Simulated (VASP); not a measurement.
# La4Mg7Au4 (a cell with a defect) in VASP: notebook

The runs below take La4Mg7Au4 (a cell with a defect) through single point, with PBE.

Everything below comes from runs of VASP 6.6.1. Logs are shortened: lines on timing, memory, paths and dates and some standing lists are left out, and cuts for length are marked.

**1. The structure**

The cell holds a defect, 15 atoms: a = 9.022 Å, b = 5.758 Å, c = 8.081 Å, α = 90.00°, β = 90.00°, γ = 66.94°.

**2. Single point, PBE**

Contents of INCAR:

```
  ALGO = Fast
  EDIFF = 1E-6
  ENCUT = 520
  GGA = PE
  ISIF = 2
  ISMEAR = 1
  LASPH = True
  LCHARG = False
  LREAL = Auto
  LWAVE = False
  NBANDS = 64
  NELM = 100
  PREC = Accurate
  SIGMA = 0.15
```

Contents of KPOINTS:

```
k-points
0
Gamma
  2 3 2
```

Contents of POSCAR:

```
La4Mg7Au4
1.0
    9.0220180000     -0.0000004300      0.0000000000
    2.2555042500     -5.2977201100      0.0000000000
    0.0000000000      0.0000000000     -8.0809540000
Au La Mg
4 4 7
Direct
    0.3913897703      0.4387375670      0.7498051591
    0.1108595583      0.5468608934      0.2448282715
    0.8847495837      0.4617727190      0.7501343282
    0.6209570172      0.5361234029      0.2483372631
    0.0393625398      0.8903682877      0.7495278404
    0.4656721161      0.1228597937      0.2591034425
    0.5200341257      0.8649386304      0.7385840830
    0.9764438213      0.1188453839      0.2545611570
    0.1775844254      0.3014696682      0.9432966702
    0.3283844182      0.6981276440      0.0632755737
    0.1729187341      0.3314642694      0.5544944322
    0.6775254830      0.2870847604      0.9429578488
    0.8235334366      0.7074925757      0.4431823272
    0.8204547920      0.7105786204      0.0519344622
    0.6766690543      0.2891586715      0.5552854279
```

Potentials or basis: VASP PAW PBE potentials, release 64 (Au, La, Mg).

The run is started by

```sh
$ cat potpaw_PBE.64/Au/POTCAR potpaw_PBE.64/La/POTCAR potpaw_PBE.64/Mg/POTCAR > POTCAR
$ mpirun -np 1 vasp_std > vasp.out
```

OUTCAR:

```text
EDIFF = 1E-6
   ENCUT = 520
   GGA = PE
   ISIF = 2
   ISMEAR = 1
   LASPH = True
   LREAL = Auto
   NELM = 100
   PREC = Accurate

 ion  position               nearest neighbor table
   1  0.391  0.439  0.750-  11 2.78   9 2.83  12 2.85  15 2.85  10 2.88   7 3.04   7 3.10   5 3.22

   2  0.111  0.547  0.245-  11 2.75   9 2.76  10 2.85  14 2.87  13 2.88   8 3.03   8 3.15   6 3.18

   3  0.885  0.462  0.750-  14 2.77  13 2.80  11 2.88   9 2.89  12 2.90  15 2.91   5 3.03   7 3.20
                             5 3.28
   4  0.621  0.536  0.248-  12 2.80  15 2.80  10 2.85  14 2.86  13 2.86   6 3.11   8 3.17   6 3.20
[... 9 lines left out ...]
   9  0.178  0.301  0.943-   2 2.76   1 2.83   3 2.89  11 3.15  10 3.23  14 3.28  10 3.34   5 3.45
                             5 3.49   8 3.50   6 3.50   7 3.54
  10  0.328  0.698  0.063-   2 2.85   4 2.85   1 2.88   9 3.23  12 3.26   9 3.34   6 3.43   7 3.48
                             5 3.49   8 3.51   6 3.52
  11  0.173  0.331  0.554-   2 2.75   1 2.78   3 2.88   9 3.15  13 3.18   5 3.35   6 3.41   8 3.50
                             7 3.56   5 3.58
  12  0.678  0.287  0.943-   4 2.80   1 2.85   3 2.90  15 3.13  14 3.18  10 3.26  14 3.29   7 3.48
                             5 3.53   6 3.53   8 3.54   7 3.66
  13  0.824  0.707  0.443-   3 2.80   4 2.86   2 2.88  14 3.16  11 3.18  15 3.21  15 3.30   8 3.47
                             7 3.47   6 3.51   8 3.52   5 3.55
  14  0.820  0.711  0.052-   3 2.77   4 2.86   2 2.87  13 3.16  12 3.18   9 3.28  12 3.29   8 3.54
                             5 3.54   7 3.56   6 3.57   8 3.57
  15  0.677  0.289  0.555-   4 2.80   1 2.85   3 2.91  12 3.13  13 3.21  13 3.30   7 3.39   6 3.42
                             8 3.48   5 3.54   7 3.59

  LATTYP: Found a simple monoclinic cell.
 ALAT       =     5.7578761523
 B/A-ratio  =     1.4034608919
 C/A-ratio  =     1.4925107400
 COS(beta)  =    -0.2587625227

  Lattice vectors:

 A1 = (   2.2555042500,  -5.2977201100,   0.0000000000)
 A2 = (   0.0000000000,   0.0000000000,  -8.0809540000)
 A3 = (   6.7665137500,   5.2977196800,   0.0000000000)

Analysis of symmetry for initial positions (statically):
=====================================================================
 Subroutine PRICEL returns:
 Original cell was already a primitive cell.

 Routine SETGRP: Setting up the symmetry group for a
 simple monoclinic supercell.

 Subroutine GETGRP returns: Found  1 space group operations
 (whereof  1 operations were pure point group operations)
 out of a pool of  4 trial point group operations.

The static configuration has the point symmetry C_1 .

Analysis of symmetry for dynamics (positions and initial velocities):
=====================================================================
 Subroutine PRICEL returns:
 Original cell was already a primitive cell.

 Routine SETGRP: Setting up the symmetry group for a
 simple monoclinic supercell.

 Subroutine GETGRP returns: Found  1 space group operations
 (whereof  1 operations were pure point group operations)
 out of a pool of  4 trial point group operations.

The dynamic configuration has the point symmetry C_1 .

 Subroutine INISYM returns: Found  1 space group operations
 (whereof  1 operations are pure point group operations),
 and found     1 'primitive' translations

----------------------------------------------------------------------------------------

                                     Primitive cell

  volume of cell :     386.2383

  direct lattice vectors                    reciprocal lattice vectors
     9.022018000 -0.000000430  0.000000000     0.110839950  0.047190107  0.000000000
     2.255504250 -5.297720110  0.000000000    -0.000000009 -0.188760448  0.000000000
     0.000000000  0.000000000 -8.080954000     0.000000000  0.000000000 -0.123747765

  length of vectors
     9.022018000  5.757876152  8.080954000     0.120467425  0.188760448  0.123747765

  position of ions in fractional coordinates (direct lattice)
     0.391389770  0.438737567  0.749805159
     0.110859558  0.546860893  0.244828271
     0.884749584  0.461772719  0.750134328
     0.620957017  0.536123403  0.248337263
[... 43 lines left out ...]
     0.000000000  0.000000000 -0.061873883     0.000000000  0.000000000  0.500000000

  Length of vectors
     0.060233713  0.062920149  0.061873883

  Shift w.r.t. Gamma in fractional coordinates (k-lattice)
     0.000000000  0.000000000  0.000000000

 Subroutine IBZKPT returns following result:
 ===========================================

 Found      8 irreducible k-points:

 Following reciprocal coordinates:
            Coordinates               Weight
  0.000000  0.000000  0.000000      1.000000
  0.500000 -0.000000  0.000000      1.000000
  0.000000  0.333333  0.000000      2.000000
  0.500000  0.333333  0.000000      2.000000
  0.000000  0.000000  0.500000      1.000000
  0.500000 -0.000000  0.500000      1.000000
  0.000000  0.333333  0.500000      2.000000
  0.500000  0.333333  0.500000      2.000000
   k-points           NKPTS =      8   k-points in BZ     NKDIM =      8   number of bands    NBANDS=     64
   number of dos      NEDOS =    301   number of ions     NIONS =     15
   total plane-waves  NPLWV = 201600
   dimension x,y,z NGX =    70 NGY =   48 NGZ =   60
   dimension x,y,z NGXF=   140 NGYF=   96 NGZF=  120
   ions per type =               4   4   7
   NGX,Y,Z   is equivalent  to a cutoff of  12.90, 13.86, 12.34 a.u.
   NGXF,Y,Z  is equivalent  to a cutoff of  25.80, 27.72, 24.69 a.u.
 SYSTEM =  unknown system
   PREC   = accura    normal or accurate (medium, high low for compatibility)
   ISTART =      0    job   : 0-new  1-cont  2-samecut
   ICHARG =      2    charge: 1-file 2-atom 10-const
   ISPIN  =      1    spin polarized calculation?
   LNONCOLLINEAR =      F non collinear calculations
   LSORBIT =      F    spin-orbit coupling
   LASPH  =      T    aspherical Exc in radial PAW
   ENCUT  =  520.0 eV  38.22 Ry    6.18 a.u.  16.77 10.71 15.03*2*pi/ulx,y,z
   NELM   =    100;   NELMIN=  2; NELMDL= -5     # of ELM steps
   EDIFF  = 0.1E-05   stopping-criterion for ELM
   LREAL  =      T    real-space projection
   EDIFFG = 0.1E-04   stopping-criterion for IOM
   NSW    =      0    number of steps for IOM
   IBRION =     -1    ionic relax: 0-MD 1-quasi-New 2-CG
   NFREE  =      0    steps in history (QN), initial steepest desc. (CG)
   ISIF   =      2    stress and relaxation
   ISYM   =      2    0-nonsym 1-usesym 2-fastsym
   POTIM  = 0.5000    time-step for ionic-motion
   TEBEG  =    0.0;   TEEND  =   0.0 temperature during run
   PSTRESS=    0.0 pullay stress
   NELECT =     102.0000    total number of electrons
   NUPDOWN=      -1.0000    fix difference up-down
   EMIN   =  10.00;   EMAX   =-10.00  energy-range for DOS
   EFERMI =   0.00;   METHOD = LEGACY
   ISMEAR =     1;   SIGMA  =   0.15  broadening in eV -4-tet -1-fermi 0-gaus
   EFERMI_NEDOS =   21; number of points for ismear=-14 and -15
   IALGO  =     68    algorithm
   IMIX   =      4    mixing-type and parameters
     AMIX     =   0.40;   BMIX     =  1.00
     AMIX_MAG =   1.60;   BMIX_MAG =  1.00
  volume/ion in A,a.u.               =      25.75       173.76
  Fermi-wavevector in a.u.,A,eV,Ry     =   1.050324  1.984824 15.009670  1.103180
  Thomas-Fermi vector in A             =   2.185322
   LORBIT       =      0    0 simple, 1 ext, 2 COOP (PROOUT), +10 PAW based schemes
   GGA     = PE    functional components
   LHFCALC =     F    Hartree Fock is set to
   AEXX    =    0.0000 exact exchange contribution
   IVDW    =     0    specifies the selected vdW correction
   LEPSILON=     F    determine dielectric tensor
   LRPA    =     F    only Hartree local field effects (RPA)
 non-spin polarized calculation
 RMM-DIIS sequential band-by-band and
 Methfessel and Paxton  Order N= 1 SIGMA  =   0.15
  energy-cutoff  :      520.00
  volume of cell :      386.24
 maximum number of plane-waves:     10414
 NGX is ok and might be reduce to    70
   NGX = 33   NGY = 21   NGZ = 31

 number of electron     102.0000001 magnetization

 Free energy of the ion-electron system (eV)
  ---------------------------------------------------
  ext. energy  EPLUGINS =         0.00000000
  ---------------------------------------------------
  free energy    TOTEN  =       -50.20159277 eV

  energy without entropy =      -50.20667438  energy(sigma->0) =      -50.20328664

 E-fermi :   5.7728     XC(G=0):  -9.5179

 val. band max:        5.7312443121   @ k =   0.0000   0.0000   0.0000
 cond. band min:       5.7778335641   @ k =   0.5000   0.3333   0.0000
 fundamental gap:      0.0465892520
 Fermi energy:         5.7727703523

 k-point     1 :       0.0000    0.0000    0.0000
  band No.  band energies     occupation
      1     -27.3463      2.00000
      2     -27.3389      2.00000
      3     -27.3262      2.00000
      4     -27.3023      2.00000
      5     -11.2216      2.00000
      6     -11.1961      2.00000
[... 517 lines left out ...]
     62       7.3961     -0.00000
     63       7.4126     -0.00000
 [bands above 63 left out]

------------------------ aborting loop because EDIFF is reached ----------------------------------------

  FORCE on cell =-STRESS in cart. coord.  units (eV):
  Direction    XX          YY          ZZ          XY          YZ          ZX
  --------------------------------------------------------------------------------------
  -------------------------------------------------------------------------------------
  Total        1.1063638      2.3945058      0.5647994      0.6890505     -0.0506192     -0.0577454
  in kB        4.5893717      9.9327875      2.3428770      2.8582901     -0.2099766     -0.2395371
  external PRESSURE =       5.6216787 kB  Pullay stress =       0.0000000 kB

 VOLUME and BASIS-vectors are now :
 -----------------------------------------------------------------------------
  energy-cutoff  :      520.00
  volume of cell :      386.24
      direct lattice vectors                 reciprocal lattice vectors
     9.022018000 -0.000000430  0.000000000     0.110839950  0.047190107  0.000000000
     2.255504250 -5.297720110  0.000000000    -0.000000009 -0.188760448  0.000000000
     0.000000000  0.000000000 -8.080954000     0.000000000  0.000000000 -0.123747765

 POSITION                                       TOTAL-FORCE (eV/Angst)
 -----------------------------------------------------------------------------------
      4.52070     -2.32431     -6.05914         0.008615     -0.002114     -0.004087
      2.23362     -2.89712     -1.97845        -0.006559      0.007941      0.000396
      9.02376     -2.44634     -6.06180         0.003211      0.005503     -0.005351
      6.81151     -2.84023     -2.00680         0.004431      0.010534      0.009451
      2.36336     -4.71692     -6.05690        -0.014414     -0.011561     -0.001932
      4.47841     -0.65088     -2.09380         0.008134     -0.002464      0.001021
      6.64263     -4.58220     -5.96846        -0.001604      0.012411     -0.010835
      9.07755     -0.62961     -2.05710         0.008750     -0.008029      0.003374
      2.28214     -1.59710     -7.62274         0.011606     -0.009428      0.003125
      4.53732     -3.69849     -0.51133        -0.011360      0.013513     -0.000782
      2.30769     -1.75601     -4.48084        -0.007378     -0.008665     -0.002304
      6.76017     -1.52089     -7.62000        -0.000418     -0.008261     -0.007377
      9.02569     -3.74810     -3.58134        -0.002042     -0.003181      0.012022
      9.00487     -3.76445     -0.41968        -0.003303      0.005733     -0.003626
      6.75712     -1.53188     -4.48724         0.002330     -0.001933      0.006906
 -----------------------------------------------------------------------------------
    total drift:                               -0.003024      0.002393      0.001293

  FREE ENERGIE OF THE ION-ELECTRON SYSTEM (eV)
  ---------------------------------------------------
  free  energy   TOTEN  =       -50.2015927677 eV

  energy  without entropy=      -50.2066743814  energy(sigma->0) =      -50.20328664
```

Wall time 13 min (1 thread of Intel Xeon 6975P-C (Granite Rapids), shared host); peak memory 0.55 GiB.

What came out:

* Free energy: -50.2016 eV
* Pressure: 0.6 GPa
* Largest force: 0.019 eV/Å
* Band gap on the k mesh: none (metal or under the smearing width)

Forces on the atoms (eV/Å):
```
Au   0.009 -0.002 -0.004
Au  -0.007  0.008  0.000
Au   0.003  0.006 -0.005
Au   0.004  0.011  0.009
La  -0.014 -0.012 -0.002
La   0.008 -0.002  0.001
La  -0.002  0.012 -0.011
La   0.009 -0.008  0.003
Mg   0.012 -0.009  0.003
Mg  -0.011  0.014 -0.001
Mg  -0.007 -0.009 -0.002
Mg   0.000 -0.008 -0.007
Mg  -0.002 -0.003  0.012
Mg  -0.003  0.006 -0.004
Mg   0.002 -0.002  0.007
```

Levels at points of the mesh, in eV from the Fermi level:
```tsv
k point	band 48	band 49	band 50	band 51	band 52	band 53	band 54	band 55
(0.00, 0.00, 0.00)	-0.61	-0.51	-0.33	-0.16	-0.04	0.28	0.39	0.48
(0.50, 0.00, 0.00)	-0.53	-0.47	-0.42	-0.27	-0.07	0.10	0.17	0.22
(0.00, 0.00, 0.50)	-0.68	-0.56	-0.43	-0.14	-0.06	0.14	0.20	0.36
(0.50, 0.00, 0.50)	-0.74	-0.41	-0.33	-0.17	0.07	0.25	0.31	0.46
```

Caveat: the k mesh is coarse (spacing up to 0.40 Å⁻¹), so the values aren't converged. Spin-orbit coupling is left out, which matters for the levels of Au, La.

**3. Single point, PBE**

Contents of INCAR:

```
SYSTEM = La4Mg7Au4
PREC = Accurate
ENCUT = 520
EDIFF = 1E-6
ISMEAR = 1
SIGMA = 0.15
LREAL = Auto
LASPH = .TRUE.
NELM = 100
ALGO = Fast
ISIF = 2
LWAVE = .FALSE.
LCHARG = .FALSE.
GGA = PE
NBANDS = 64
```

Contents of KPOINTS:

```
regular mesh
0
G
  2 3 2
  0 0 0
```

Contents of POSCAR:

```
La4Mg7Au4
1.0
    9.0220180000     -0.0000004300      0.0000000000
    2.2555042500     -5.2977201100      0.0000000000
    0.0000000000      0.0000000000     -8.0809540000
Au La Mg
4 4 7
Direct
    0.3964399481      0.4344038156      0.7696295512
    0.1070802185      0.5580536330      0.2291615569
    0.8868407405      0.4635712283      0.7380214019
    0.6219438895      0.5357321024      0.2549279454
    0.0354915216      0.8959042543      0.7665713726
    0.4686791381      0.1208321288      0.2404112188
    0.5175062017      0.8597792414      0.7242496369
    0.9825955689      0.1251937746      0.2717082661
    0.1742059990      0.2983103849      0.9370952984
    0.3303197059      0.7043820324      0.0673859794
    0.1906329901      0.3830011544      0.5412331267
    0.6850570717      0.2886320292      0.9473577006
    0.8249524673      0.7159379066      0.4393451565
    0.8174458438      0.7070950467      0.0470993895
    0.6712880799      0.2828151885      0.5571928760
```

Potentials or basis: VASP PAW PBE potentials, release 64 (Au, La, Mg).

The run is started by

```sh
$ cat potpaw_PBE.64/Au/POTCAR potpaw_PBE.64/La/POTCAR potpaw_PBE.64/Mg/POTCAR > POTCAR
$ mpirun -np 1 vasp_std > vasp.out
```

Run time: 14 min. Hardware: 1 thread of Intel Xeon 6975P-C (Granite Rapids), shared host; peak memory 0.55 GiB.

The run converged. Its results:

| Item | Value |
| --- | --- |
| Free energy | -50.1013 eV |
| Pressure | 0.7 GPa |
| Largest force | 0.280 eV/Å |
| Band gap on the k mesh | none (metal or under the smearing width) |

Forces on the atoms (eV/Å):
```
Au   0.007 -0.021  0.073
Au   0.013  0.017 -0.064
Au   0.019 -0.010 -0.010
Au   0.012 -0.011  0.020
La   0.039 -0.031  0.051
La   0.006 -0.047 -0.044
La   0.034  0.002 -0.040
La  -0.022  0.003  0.077
Mg   0.040 -0.039 -0.031
Mg   0.003  0.013  0.013
Mg  -0.207  0.167 -0.087
Mg  -0.009 -0.019  0.020
Mg  -0.005 -0.004  0.021
Mg   0.040 -0.002 -0.003
Mg   0.031 -0.017  0.003
```

Stress tensor (GPa, compression positive):
```
0.24 0.27 0.16
0.27 1.21 0.26
0.16 0.26 0.50
```

Levels at points of the mesh, in eV from the Fermi level:
```csv
k point,band 48,band 49,band 50,band 51,band 52,band 53,band 54,band 55
"(0.00, 0.00, 0.00)",-0.57,-0.54,-0.28,-0.18,-0.05,0.38,0.44,0.48
"(0.50, 0.00, 0.00)",-0.53,-0.48,-0.45,-0.24,-0.05,0.05,0.20,0.34
"(0.00, 0.00, 0.50)",-0.65,-0.56,-0.39,-0.18,-0.03,0.14,0.21,0.38
"(0.50, 0.00, 0.50)",-0.70,-0.40,-0.35,-0.22,0.14,0.18,0.31,0.54
```

Caveat: the k mesh is coarse (spacing up to 0.40 Å⁻¹), so the values aren't converged. The run has no spin-orbit coupling, so splittings on Au, La are missing.

**4. Single point, PBE**

Contents of INCAR:

```
SYSTEM = La4Mg7Au4
PREC = Accurate ; ENCUT = 520
EDIFF = 1E-6 ; ISMEAR = 1
SIGMA = 0.15 ; LREAL = Auto
LASPH = .True. ; NELM = 100
ALGO = Fast ; ISIF = 2
LWAVE = .False. ; LCHARG = .False.
GGA = PE ; NBANDS = 64
```

Contents of KPOINTS:

```
Automatic mesh
0
Gamma
  2 3 2
  0 0 0
```

Contents of POSCAR:

```
La4Mg7Au4
1.0
    9.0220180000     -0.0000004300      0.0000000000
    2.2555042500     -5.2977201100      0.0000000000
    0.0000000000      0.0000000000     -8.0809540000
Au La Mg
4 4 7
Direct
    0.3998392717      0.4317402167      0.7812747109
    0.1029027827      0.5673787768      0.2174071279
    0.8838626693      0.4639202466      0.7361974836
    0.6223768364      0.5361084907      0.2587158645
    0.0298173713      0.8928363313      0.7764276347
    0.4722022682      0.1172977779      0.2278128300
    0.5144697269      0.8605733569      0.7171788133
    0.9876671633      0.1316269189      0.2817534910
    0.1720673796      0.2942614735      0.9307698076
    0.3309893850      0.7082814456      0.0704429205
    0.2186779563      0.4398420184      0.5209576741
    0.6877157685      0.2916873055      0.9505401219
    0.8278878909      0.7194943419      0.4395580027
    0.8144676639      0.7056963320      0.0466209806
    0.6694756652      0.2806602994      0.5578144610
```

The run is started by

```sh
$ cat potpaw_PBE.64/Au/POTCAR potpaw_PBE.64/La/POTCAR potpaw_PBE.64/Mg/POTCAR > POTCAR
$ mpirun -np 1 vasp_std > vasp.out
```

Wall time 12 min (1 thread of Intel Xeon 6975P-C (Granite Rapids), shared host); peak memory 0.55 GiB.

Results (log left out):

```yaml
Free_energy: -49.8920 eV
Pressure: 0.8 GPa
Largest_force: 0.310 eV/Å
Band_gap_on_the_k_mesh: none (metal or under the smearing width)
```

Forces in eV/Å, atoms in the order of the input:
```
Au   0.012 -0.023  0.046
Au   0.018  0.002 -0.037
Au   0.029 -0.002  0.005
Au   0.021 -0.023  0.024
La   0.019 -0.041  0.008
La   0.028 -0.036 -0.015
La   0.027  0.012 -0.027
La  -0.007  0.000  0.049
Mg   0.032 -0.045 -0.018
Mg   0.017  0.012  0.015
Mg  -0.232  0.183 -0.092
Mg   0.004 -0.024  0.014
Mg  -0.003 -0.006  0.022
Mg   0.024  0.007  0.007
Mg   0.009 -0.017 -0.002
```

Stress tensor (GPa, compression positive):
```
0.31 0.27 0.44
0.27 1.37 0.59
0.44 0.59 0.78
```

Levels at points of the mesh, in eV from the Fermi level:
```csv
k point,band 48,band 49,band 50,band 51,band 52,band 53,band 54,band 55
"(0.00, 0.00, 0.00)",-0.57,-0.54,-0.21,-0.19,-0.06,0.36,0.44,0.54
"(0.50, 0.00, 0.00)",-0.56,-0.49,-0.45,-0.25,0.00,0.01,0.26,0.44
"(0.00, 0.00, 0.50)",-0.63,-0.49,-0.36,-0.17,-0.02,0.10,0.24,0.37
"(0.50, 0.00, 0.50)",-0.66,-0.42,-0.31,-0.25,0.09,0.20,0.31,0.57
```

Caveat: the k mesh is coarse (spacing up to 0.40 Å⁻¹), so the values aren't converged.

[end of part 1 of 2]
